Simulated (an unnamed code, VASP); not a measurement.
# BN in two plane-wave programs, part 2 of 2

Wanted: the spread between two codes on one cell, functional and k mesh. The cell is taken from a series of runs on this material, whose earlier steps may have relaxed, scaled, displaced or heated it; both programs get it as it stands.

VASP 6.6.1 and the unnamed code.

So far: The structure; VASP: zone-centre phonons, PBE, pair 1; the unnamed code: zone-centre phonons, PBE, pair 1; Side by side.

### 5. VASP: zone-centre phonons, PBE, pair 2

Level of this step: PBE; plane waves and PAW (B, N) (VASP).

Second derivatives magnify differences that forces hide, and they need a tight electronic threshold. The cell compared in this pair holds 11.99 Å³, against 11.81 Å³ for the pair before.

Input file INCAR:

```
SYSTEM = BN
PREC = Accurate
ENCUT = 600
EDIFF = 1E-08
NELM = 120
ISMEAR = 0
SIGMA = 0.01
LREAL = .FALSE.
ALGO = Normal
GGA = PE
NBANDS = 10
LORBIT = 11
LWAVE = .FALSE.
LCHARG = .FALSE.
ISIF = 2
IBRION = 8
LASPH = .TRUE.
GGA_COMPAT = .FALSE.
EFERMI = MIDGAP
KPAR = 2
```

Input file POSCAR:

```
BN
1.0
    0.0090320335      1.8211312232      1.8081424244
    1.8211312232      0.0090320335      1.8081424244
    1.8301632567      1.8301632567      0.0000000001
B N
1 1
Direct
    0.0000545057      0.0000545057      0.9999454943
    0.2499454943      0.2499454943      0.2500545057
```

Input file KPOINTS:

```
Automatic mesh
0
Gamma
12 12 12
0 0 0
```

Potentials, in the order of the species: B and N (PBE family, release 64).

On the command line:

```
$ mpirun -np 2 vasp_std
```

Numbers of over 12 decimals in the logs are rounded to 6 here.

Output:

```text
[... set-up lines as in an earlier step ...]
 entering main loop
       N       E                     dE             d eps       ncg     rms          rms(c)
DAV:   1     0.146650914577E+02    0.14665E+02   -0.55220E+03  5712   0.897E+02
DAV:   2    -0.177786760514E+02   -0.32444E+02   -0.31632E+02  6736   0.198E+02
DAV:   3    -0.183935037476E+02   -0.61483E+00   -0.61391E+00  6596   0.236E+01
DAV:   4    -0.183944259936E+02   -0.92225E-03   -0.92220E-03  6178   0.981E-01
[...]
DAV:  11    -0.174517533560E+02   -0.51558E-05   -0.90586E-06  6578   0.265E-02    0.942E-03
DAV:  12    -0.174517533917E+02   -0.35686E-07   -0.16784E-06  6390   0.993E-03    0.658E-04
DAV:  13    -0.174517533889E+02    0.27775E-08   -0.28323E-08  6354   0.176E-03
   1 F= -.17451753E+02 E0= -.17451753E+02  d E =0.000000E+00
 Linear response reoptimize wavefunctions to high precision
DAV:   1    -0.174517534059E+02   -0.16964E-07   -0.28293E-09  6148   0.482E-04
DAV:   2    -0.174517534059E+02   -0.18190E-11   -0.14363E-11  3476   0.460E-05
 Linear response DOF=           4
 Linear response progress:
[...]
RMM:  10    -0.230332430980E+00   -0.14174E-07   -0.10950E-06 28204   0.252E-05    0.826E-07
RMM:  11    -0.230332434187E+00   -0.32072E-08   -0.10207E-07 26405   0.239E-05    0.122E-07
RMM:  12    -0.230332437257E+00   -0.30702E-08    0.28268E-08 17565   0.224E-05    0.410E-08
 first order change of Fermi-energy   0.11222E-03
 force on displaced ion       2 direction 1 : -23.290   0.659  -0.001
 Linear response progress:
  Degree of freedom:   4/  4
       N       E                     dE             d eps       ncg     rms          rms(c)
RMM:   1    -0.231454630804E+00   -0.23145E+00    0.12744E-01 11638   0.335E+00
RMM:   2    -0.227004853445E+00    0.44498E-02   -0.24241E-03  8548   0.542E-01    0.217E-01
RMM:   3    -0.228152755042E+00   -0.11479E-02   -0.35838E-04  8287   0.154E-01    0.118E-01
RMM:   4    -0.230279026476E+00   -0.21263E-02   -0.34647E-04  8013   0.153E-01    0.244E-02
[...]
RMM:  10    -0.230351979963E+00   -0.16717E-07    0.26011E-10  9282   0.198E-05    0.141E-06
RMM:  11    -0.230351991062E+00   -0.11099E-07    0.55263E-10  8488   0.175E-05    0.144E-07
RMM:  12    -0.230351990739E+00    0.32292E-09   -0.56561E-10  5633   0.157E-05    0.625E-08
 first order change of Fermi-energy   0.16989E+00
 force on displaced ion       2 direction 3 :  -0.000  -0.000 -23.501
 Linear response finished
```

From OUTCAR (step 5):

```text
  Total       -0.3091444     -0.3091444      0.0090173     -0.3210750     -0.0000000     -0.0000000
  in kB      -41.2988036    -41.2988036      1.2046337    -42.8926212     -0.0000000     -0.0000000
  external PRESSURE =     -27.1309912 kB  Pullay stress =       0.0000000 kB

 POSITION                                       TOTAL-FORCE (eV/Angst)
 -----------------------------------------------------------------------------------
      1.83016      1.83016      0.00020         0.000000      0.000000      0.002555
      0.91508      0.91508      0.90387        -0.000000     -0.000000     -0.002555
 -----------------------------------------------------------------------------------
    total drift:                                0.000000      0.000000      0.000003

[... 1 part as in an earlier step ...]

[... 1 further part left out ...]
```

### 6. The unnamed code: zone-centre phonons, PBE, pair 2

The same cell, functional and mesh now go to the unnamed code, which takes its cutoff from its data sets.

The cell is taken from a series of runs on this material, whose earlier steps may have relaxed, scaled, displaced or heated it; both programs get it as it stands.

Input file input.yaml:

```yaml
crystal:
  lattice:
    - [0.0090320335, 1.8211312232, 1.8081424244]
    - [1.8211312232, 0.0090320335, 1.8081424244]
    - [1.8301632567, 1.8301632567, 1.0e-10]
  atoms:
    - { symbol: B, position: [5.45057e-05, 5.45057e-05, -5.45057e-05] }
    - { symbol: "N", position: [0.2499454943, 0.2499454943, 0.2500545057] }
kpoints:
  mp_grid: { grid: [12, 12, 12] }
hamiltonian:
  xc: pbe
  pseudopotentials: { kind: paw, paw: { folder: soft_1 } }
scf:
  occupations: { method: fixed }
output:
  eigenvalues: true
phonons:
  method: dfpt
```

On the command line:

```
$ dft run input.yaml --threads 4 --pin off --max-ram 10240MiB --backend cpu --events-out ev --progress --plain --runs-dir out
```

Output:

```text
[...]
Crystal: 2 atoms, lattice volume = 11.993 Å³
Basis set: ecut = 420 eV, 259 PW (Γ), exchange–correlation on 36×36×36 points (8 copies of the dense FFT grid, shifted against one another)
Bands: 8, of which v1, the nominal top of the filled ones, is band 4 counted from 1 (3 counted from 0)
Symmetry: 4 space group operations
k-points: 476 of 1728 (irreducible under 2 space group operations, time reversal used)
[...]
SCF converged after 8 iterations
Free energy (F): -542.276956 eV
[...]
Internal energy: -542.276956 eV  (E = F + TS)
E sigma→0 (E₀):  -542.276956 eV
Fermi energy:    10.969376 eV
[...]
--- Band table (eV; the first three rows and the last of 476) ---
[...]
ASR residual: 7.753e-5 → 0.000e0 eV/Å²; symmetrization residual: 4.719e-7 eV/Å²
  ASR residual per site (eV/Å²): 1.07e-5 7.75e-5
  Γ frequencies (cm⁻¹): 0.00 0.00 0.00 999.30 1018.47 1028.02
[...]
```

The job ended after 16 s (4 threads of Intel Xeon at 2.50GHz (Skylake/Cascade Lake), shared host; peak memory 0.44 GiB).

### 7. Differences

Compared:

| quantity | unnamed code | VASP | difference |
| --- | --- | --- | --- |
| optical mode 1 (cm⁻¹) | 999.3 | 1004.3 | -0.50 % |
| optical mode 2 (cm⁻¹) | 1018.5 | 1023.4 | -0.49 % |
| optical mode 3 (cm⁻¹) | 1028.0 | 1033.2 | -0.50 % |

Modes are paired by rising frequency, not by their patterns, so a pair may set unlike modes beside each other; they are those without the splitting of longitudinal modes.

### 8. Results

```json
{"r.m.s. difference of the optical zone-centre modes, each program's sorted by frequency (zone-centre phonons, PBE, pair 1)": "4.9 cm⁻¹", "r.m.s. difference of the optical zone-centre modes, each program's sorted by frequency (zone-centre phonons, PBE, pair 2)": "5.1 cm⁻¹", "difference in optical mode 1 (zone-centre phonons, PBE, pair 2)": "-0.5 %"}
```

In words: The r.m.s. difference of the optical zone-centre modes, each program's sorted by frequency is 4.9 cm⁻¹ (zone-centre phonons, PBE, pair 1). Among the rows given in per cent, the largest difference of the zone-centre phonons, PBE, pair 2 pair is in optical mode 1, -0.5 %. How closely two codes agree says nothing of how well the functional describes the real material.

[Lines on the potential files, build, host, timing and source positions are cut from VASP's logs without a mark.]

[Logs are printed without paths, hosts, clocks, repeated set-up lines and the standing remarks that a program may print on its own settings, such as how far it seeks lower states.]

[Hosts, paths, dates, database ids (printed as entryN), source tags and the programs' standing remarks are cut or masked in the printed files.]

[VASP runs that did not converge can be left out without a line of their own.]
